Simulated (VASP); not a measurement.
# Li3Ga2 (R-3m) in VASP: notebook, part 3 of 3

VASP 6.6.1. The steps go on from the part before.

## Step 6: Single point, PBEsol

This run uses another cell than the first one, of 14.65 Å³/atom.

INCAR

```
SYSTEM = Li3Ga2
PREC     = Accurate       ! precision mode
ENCUT    = 520            ! plane-wave cutoff, eV
EDIFF    = 1E-6           ! SCF threshold, eV
ISMEAR   = 0              ! smearing method
SIGMA    = 0.1            ! smearing width, eV
LREAL    = .FALSE.        ! projectors in reciprocal space
LASPH    = .TRUE.         ! aspherical terms in the spheres
NELM     = 80             ! most SCF steps
ALGO     = Fast           ! electronic algorithm
ISIF     = 2              ! what is computed and relaxed
LWAVE    = .FALSE.        ! write WAVECAR
LCHARG   = .FALSE.        ! write CHGCAR
GGA      = PS             ! functional
NBANDS   = 26             ! bands
```

KPOINTS

```
Automatic mesh
0
G
  12 12 12
  0 0 0
```

POSCAR

```
Li3Ga2
1.0
    2.1546078020      1.2439633945      4.5557553068
   -2.1546078020      1.2439633945      4.5557553068
    0.0000000000     -2.4879267890      4.5557553068
Li Ga
3 2
Direct
    0.4037685594      0.4037685594      0.4037685594
    0.5962314406      0.5962314406      0.5962314406
    0.0000000000      0.0000000000      0.0000000000
    0.8002301191      0.8002301191      0.8002301191
    0.1997698809      0.1997698809      0.1997698809
```

Potentials or basis: VASP PAW PBE potentials, release 64 (Li_sv, Ga_d).

Started as:

```sh
$ cat potpaw_PBE.64/Li_sv/POTCAR potpaw_PBE.64/Ga_d/POTCAR > POTCAR
$ mpirun -np 1 vasp_std > vasp.out
```

OUTCAR:

```text
SYSTEM = Li3Ga2
   PREC = Accurate
   ENCUT = 520
   EDIFF = 1E-6
   ISMEAR = 0
   LREAL = .FALSE.
   LASPH = .TRUE.
   NELM = 80
   ISIF = 2
   GGA = PS

 ion  position               nearest neighbor table
   1  0.404  0.404  0.404-   4 2.63   4 2.63   4 2.63
   2  0.596  0.596  0.596-   5 2.63   5 2.63   5 2.63
   3  0.000  0.000  0.000-   4 2.73   5 2.73
   4  0.800  0.800  0.800-   1 2.63   1 2.63   1 2.63   5 2.65   5 2.65   5 2.65   3 2.73
   5  0.200  0.200  0.200-   2 2.63   2 2.63   2 2.63   4 2.65   4 2.65   4 2.65   3 2.73

  LATTYP: Found a trigonal (rhomboedric) cell.
 ALAT       =     5.1908271135
 COS(alpha) =     0.6554174163

  Lattice vectors:

 A1 = (   2.1546078020,   1.2439633945,   4.5557553068)
 A2 = (  -2.1546078020,   1.2439633945,   4.5557553068)
 A3 = (   0.0000000000,  -2.4879267890,   4.5557553068)

Analysis of symmetry for initial positions (statically):
=====================================================================
 Subroutine PRICEL returns:
 Original cell was already a primitive cell.

 Routine SETGRP: Setting up the symmetry group for a
 trigonal (rhombohedral) supercell.

 Subroutine GETGRP returns: Found 12 space group operations
 (whereof 12 operations were pure point group operations)
 out of a pool of 12 trial point group operations.

The static configuration has the point symmetry D_3d.

Analysis of symmetry for dynamics (positions and initial velocities):
=====================================================================
 Subroutine PRICEL returns:
 Original cell was already a primitive cell.

 Routine SETGRP: Setting up the symmetry group for a
 trigonal (rhombohedral) supercell.

 Subroutine GETGRP returns: Found 12 space group operations
 (whereof 12 operations were pure point group operations)
 out of a pool of 12 trial point group operations.

The dynamic configuration has the point symmetry D_3d.

 Subroutine INISYM returns: Found 12 space group operations
 (whereof 12 operations are pure point group operations),
 and found     1 'primitive' translations

----------------------------------------------------------------------------------------

                                     Primitive cell

  volume of cell :      73.2635

  direct lattice vectors                    reciprocal lattice vectors
     2.154607802  1.243963394  4.555755307     0.232060795  0.133980363  0.073167523
    -2.154607802  1.243963394  4.555755307    -0.232060795  0.133980363  0.073167523
     0.000000000 -2.487926789  4.555755307     0.000000000 -0.267960725  0.073167523

  length of vectors
     5.190827114  5.190827114  5.190827114     0.277770475  0.277770475  0.277770475

  position of ions in fractional coordinates (direct lattice)
     0.403768559  0.403768559  0.403768559
     0.596231441  0.596231441  0.596231441
     0.000000000  0.000000000  0.000000000
     0.800230119  0.800230119  0.800230119
     0.199769881  0.199769881  0.199769881

  ion indices of the primitive-cell ions
   primitive index   ion index
                 1           1
                 2           2
[... 25 lines left out ...]
 Subroutine IBZKPT returns following result:
 ===========================================

 Found    189 irreducible k-points:

 Following reciprocal coordinates:
            Coordinates               Weight
  0.000000  0.000000  0.000000      1.000000
  0.083333  0.000000 -0.000000      6.000000
  0.166667  0.000000  0.000000      6.000000
  0.250000 -0.000000  0.000000      6.000000
  0.333333 -0.000000  0.000000      6.000000
  0.416667 -0.000000  0.000000      6.000000
[... 16 lines left out ...]
  0.500000  0.166667  0.000000     12.000000
 -0.416667  0.166667  0.000000     12.000000
 [... further k-points ...]
   k-points           NKPTS =    189   k-points in BZ     NKDIM =    189   number of bands    NBANDS=     26
   number of dos      NEDOS =    301   number of ions     NIONS =      5
   total plane-waves  NPLWV =  64000
   dimension x,y,z NGX =    40 NGY =   40 NGZ =   40
   dimension x,y,z NGXF=    80 NGYF=   80 NGZF=   80
   ions per type =               3   2
   NGX,Y,Z   is equivalent  to a cutoff of  12.81, 12.81, 12.81 a.u.
   NGXF,Y,Z  is equivalent  to a cutoff of  25.62, 25.62, 25.62 a.u.
 SYSTEM =  Li3Ga2
   PREC   = accura    normal or accurate (medium, high low for compatibility)
   ISTART =      0    job   : 0-new  1-cont  2-samecut
   ICHARG =      2    charge: 1-file 2-atom 10-const
   ISPIN  =      1    spin polarized calculation?
   LNONCOLLINEAR =      F non collinear calculations
   LSORBIT =      F    spin-orbit coupling
   LASPH  =      T    aspherical Exc in radial PAW
   ENCUT  =  520.0 eV  38.22 Ry    6.18 a.u.   9.65  9.65  9.65*2*pi/ulx,y,z
   NELM   =     80;   NELMIN=  2; NELMDL= -5     # of ELM steps
   EDIFF  = 0.1E-05   stopping-criterion for ELM
   LREAL  =      F    real-space projection
   EDIFFG = 0.1E-04   stopping-criterion for IOM
   NSW    =      0    number of steps for IOM
   IBRION =     -1    ionic relax: 0-MD 1-quasi-New 2-CG
   NFREE  =      0    steps in history (QN), initial steepest desc. (CG)
   ISIF   =      2    stress and relaxation
   ISYM   =      2    0-nonsym 1-usesym 2-fastsym
   POTIM  = 0.5000    time-step for ionic-motion
   TEBEG  =    0.0;   TEEND  =   0.0 temperature during run
   PSTRESS=    0.0 pullay stress
   NELECT =      35.0000    total number of electrons
   NUPDOWN=      -1.0000    fix difference up-down
   EMIN   =  10.00;   EMAX   =-10.00  energy-range for DOS
   EFERMI =   0.00;   METHOD = LEGACY
   ISMEAR =     0;   SIGMA  =   0.10  broadening in eV -4-tet -1-fermi 0-gaus
   EFERMI_NEDOS =   21; number of points for ismear=-14 and -15
   IALGO  =     68    algorithm
   IMIX   =      4    mixing-type and parameters
     AMIX     =   0.40;   BMIX     =  1.00
     AMIX_MAG =   1.60;   BMIX_MAG =  1.00
  volume/ion in A,a.u.               =      14.65        98.88
  Fermi-wavevector in a.u.,A,eV,Ry     =   1.279779  2.418432 22.284093  1.637835
  Thomas-Fermi vector in A             =   2.412245
   LORBIT       =      0    0 simple, 1 ext, 2 COOP (PROOUT), +10 PAW based schemes
   GGA     = PS    functional components
   LHFCALC =     F    Hartree Fock is set to
   AEXX    =    0.0000 exact exchange contribution
   IVDW    =     0    specifies the selected vdW correction
   LEPSILON=     F    determine dielectric tensor
   LRPA    =     F    only Hartree local field effects (RPA)
 non-spin polarized calculation
 RMM-DIIS sequential band-by-band and
 Gauss-broadening in eV      SIGMA  =   0.10
  energy-cutoff  :      520.00
  volume of cell :       73.26
 maximum number of plane-waves:      1987
   NGX = 19   NGY = 19   NGZ = 19

 number of electron      35.0000007 magnetization

 Free energy of the ion-electron system (eV)
  ---------------------------------------------------
  ext. energy  EPLUGINS =         0.00000000
  ---------------------------------------------------
  free energy    TOTEN  =       -14.29405422 eV

  energy without entropy =      -14.29009335  energy(sigma->0) =      -14.29207378

 E-fermi :   3.9475     XC(G=0):  -9.7874

 val. band max:        3.9375602463   @ k =   0.3333   0.1667   0.0000
 cond. band min:       3.9500655745   @ k =  -0.2500   0.4167   0.2500
 fundamental gap:      0.0125053281
 Fermi energy:         3.9474863060

 k-point     1 :       0.0000    0.0000    0.0000
  band No.  band energies     occupation
      1     -41.7506      2.00000
      2     -41.5385      2.00000
      3     -41.5183      2.00000
      4     -10.8218      2.00000
      5     -10.8218      2.00000
      6     -10.7555      2.00000
[... 685 lines left out ...]
     25      12.0656      0.00000
     26      14.4794      0.00000

 [... further k-points ...]

------------------------ aborting loop because EDIFF is reached ----------------------------------------

  FORCE on cell =-STRESS in cart. coord.  units (eV):
  Direction    XX          YY          ZZ          XY          YZ          ZX
  --------------------------------------------------------------------------------------
  -------------------------------------------------------------------------------------
  Total       -0.0107524     -0.0107524     -0.0147222      0.0000000      0.0000000     -0.0000000
  in kB       -0.2351404     -0.2351404     -0.3219545      0.0000000      0.0000000     -0.0000000
  external PRESSURE =      -0.2640784 kB  Pullay stress =       0.0000000 kB

 VOLUME and BASIS-vectors are now :
 -----------------------------------------------------------------------------
  energy-cutoff  :      520.00
  volume of cell :       73.26
      direct lattice vectors                 reciprocal lattice vectors
     2.154607802  1.243963394  4.555755307     0.232060795  0.133980363  0.073167523
    -2.154607802  1.243963394  4.555755307    -0.232060795  0.133980363  0.073167523
     0.000000000 -2.487926789  4.555755307     0.000000000 -0.267960725  0.073167523

 POSITION                                       TOTAL-FORCE (eV/Angst)
 -----------------------------------------------------------------------------------
      0.00000      0.00000      5.51841         0.000000      0.000000     -0.000073
      0.00000      0.00000      8.14885        -0.000000     -0.000000      0.000073
      0.00000      0.00000      0.00000        -0.000000     -0.000000      0.000000
      0.00000      0.00000     10.93696        -0.000000     -0.000000      0.001456
      0.00000      0.00000      2.73031        -0.000000      0.000000     -0.001456
 -----------------------------------------------------------------------------------
    total drift:                                0.000000     -0.000000      0.000000

  FREE ENERGIE OF THE ION-ELECTRON SYSTEM (eV)
  ---------------------------------------------------
  free  energy   TOTEN  =       -14.2940542168 eV

  energy  without entropy=      -14.2900933501  energy(sigma->0) =      -14.29207378
```

It took 7.3 min on 1 thread of Intel Xeon 6975P-C (Granite Rapids), shared host; peak memory 0.45 GiB.

What came out:

| Item | Value |
| --- | --- |
| Free energy | -14.2941 eV |
| Band gap on the k mesh | zero (an odd number of electrons rules out a gap without spin polarisation) |

Levels at points of the mesh, in eV from the Fermi level:
| k point | band 14 | band 15 | band 16 | band 17 | band 18 | band 19 | band 20 | band 21 |
| --- | --- | --- | --- | --- | --- | --- | --- | --- |
| (0.00, 0.00, 0.00) | -9.15 | -2.19 | -0.81 | 0.65 | 0.65 | 1.36 | 2.49 | 2.49 |
| (0.50, 0.00, 0.00) | -7.25 | -5.97 | -1.98 | -1.06 | 1.08 | 1.19 | 1.44 | 1.97 |
| (0.50, 0.50, 0.00) | -7.22 | -5.47 | -2.59 | -2.00 | -1.65 | 1.30 | 5.69 | 5.83 |
| (0.50, 0.50, 0.50) | -8.81 | -4.81 | 0.51 | 0.51 | 1.56 | 1.61 | 1.61 | 4.19 |

Caveat: the cutoff is under 1.25 times the usual one of these potentials, so pressure, stress and relaxed cells hold a basis-set (Pulay) error; the PAW data sets were made with another functional, which shifts forces and pressure a little.

## Step 7: Overview

```csv
cell,further INCAR settings,gap on the mesh (eV)
"a = 4.950 Å, angles 49.5°, 5 atoms, atomic positions A",ALGO = Fast; EDIFF = 1e-06; NBANDS = 26,none
"a = 5.012 Å, angles 49.4°, 5 atoms, atomic positions B",ALGO = Fast; EDIFF = 1e-06; NBANDS = 26,none
"a = 5.072 Å, angles 49.3°, 5 atoms, atomic positions C",ALGO = Fast; EDIFF = 1e-06; NBANDS = 26,none
"a = 5.133 Å, angles 49.1°, 5 atoms, atomic positions D",ALGO = Fast; EDIFF = 1e-07; NBANDS = 26,none
"a = 5.191 Å, angles 49.0°, 5 atoms, atomic positions E",ALGO = Fast; EDIFF = 1e-06; NBANDS = 26,none
```

Alike in all rows: task single point; level PBEsol; potentials or basis VASP PAW PBE potentials, release 64 (Li_sv, Ga_d); no spin polarisation; k mesh 12 × 12 × 12; cutoff (eV) 520; smearing gaussian 0.1 eV.

Caveats: the cutoff is under 1.25 times the usual one of these potentials, so pressure, stress and relaxed cells hold a basis-set (Pulay) error; the PAW data sets were made with another functional, which shifts forces and pressure a little.

Absolute energies hang on the potentials; compare differences alone.

The gap in the log of VASP goes by the Fermi energy; the results here count the filled bands.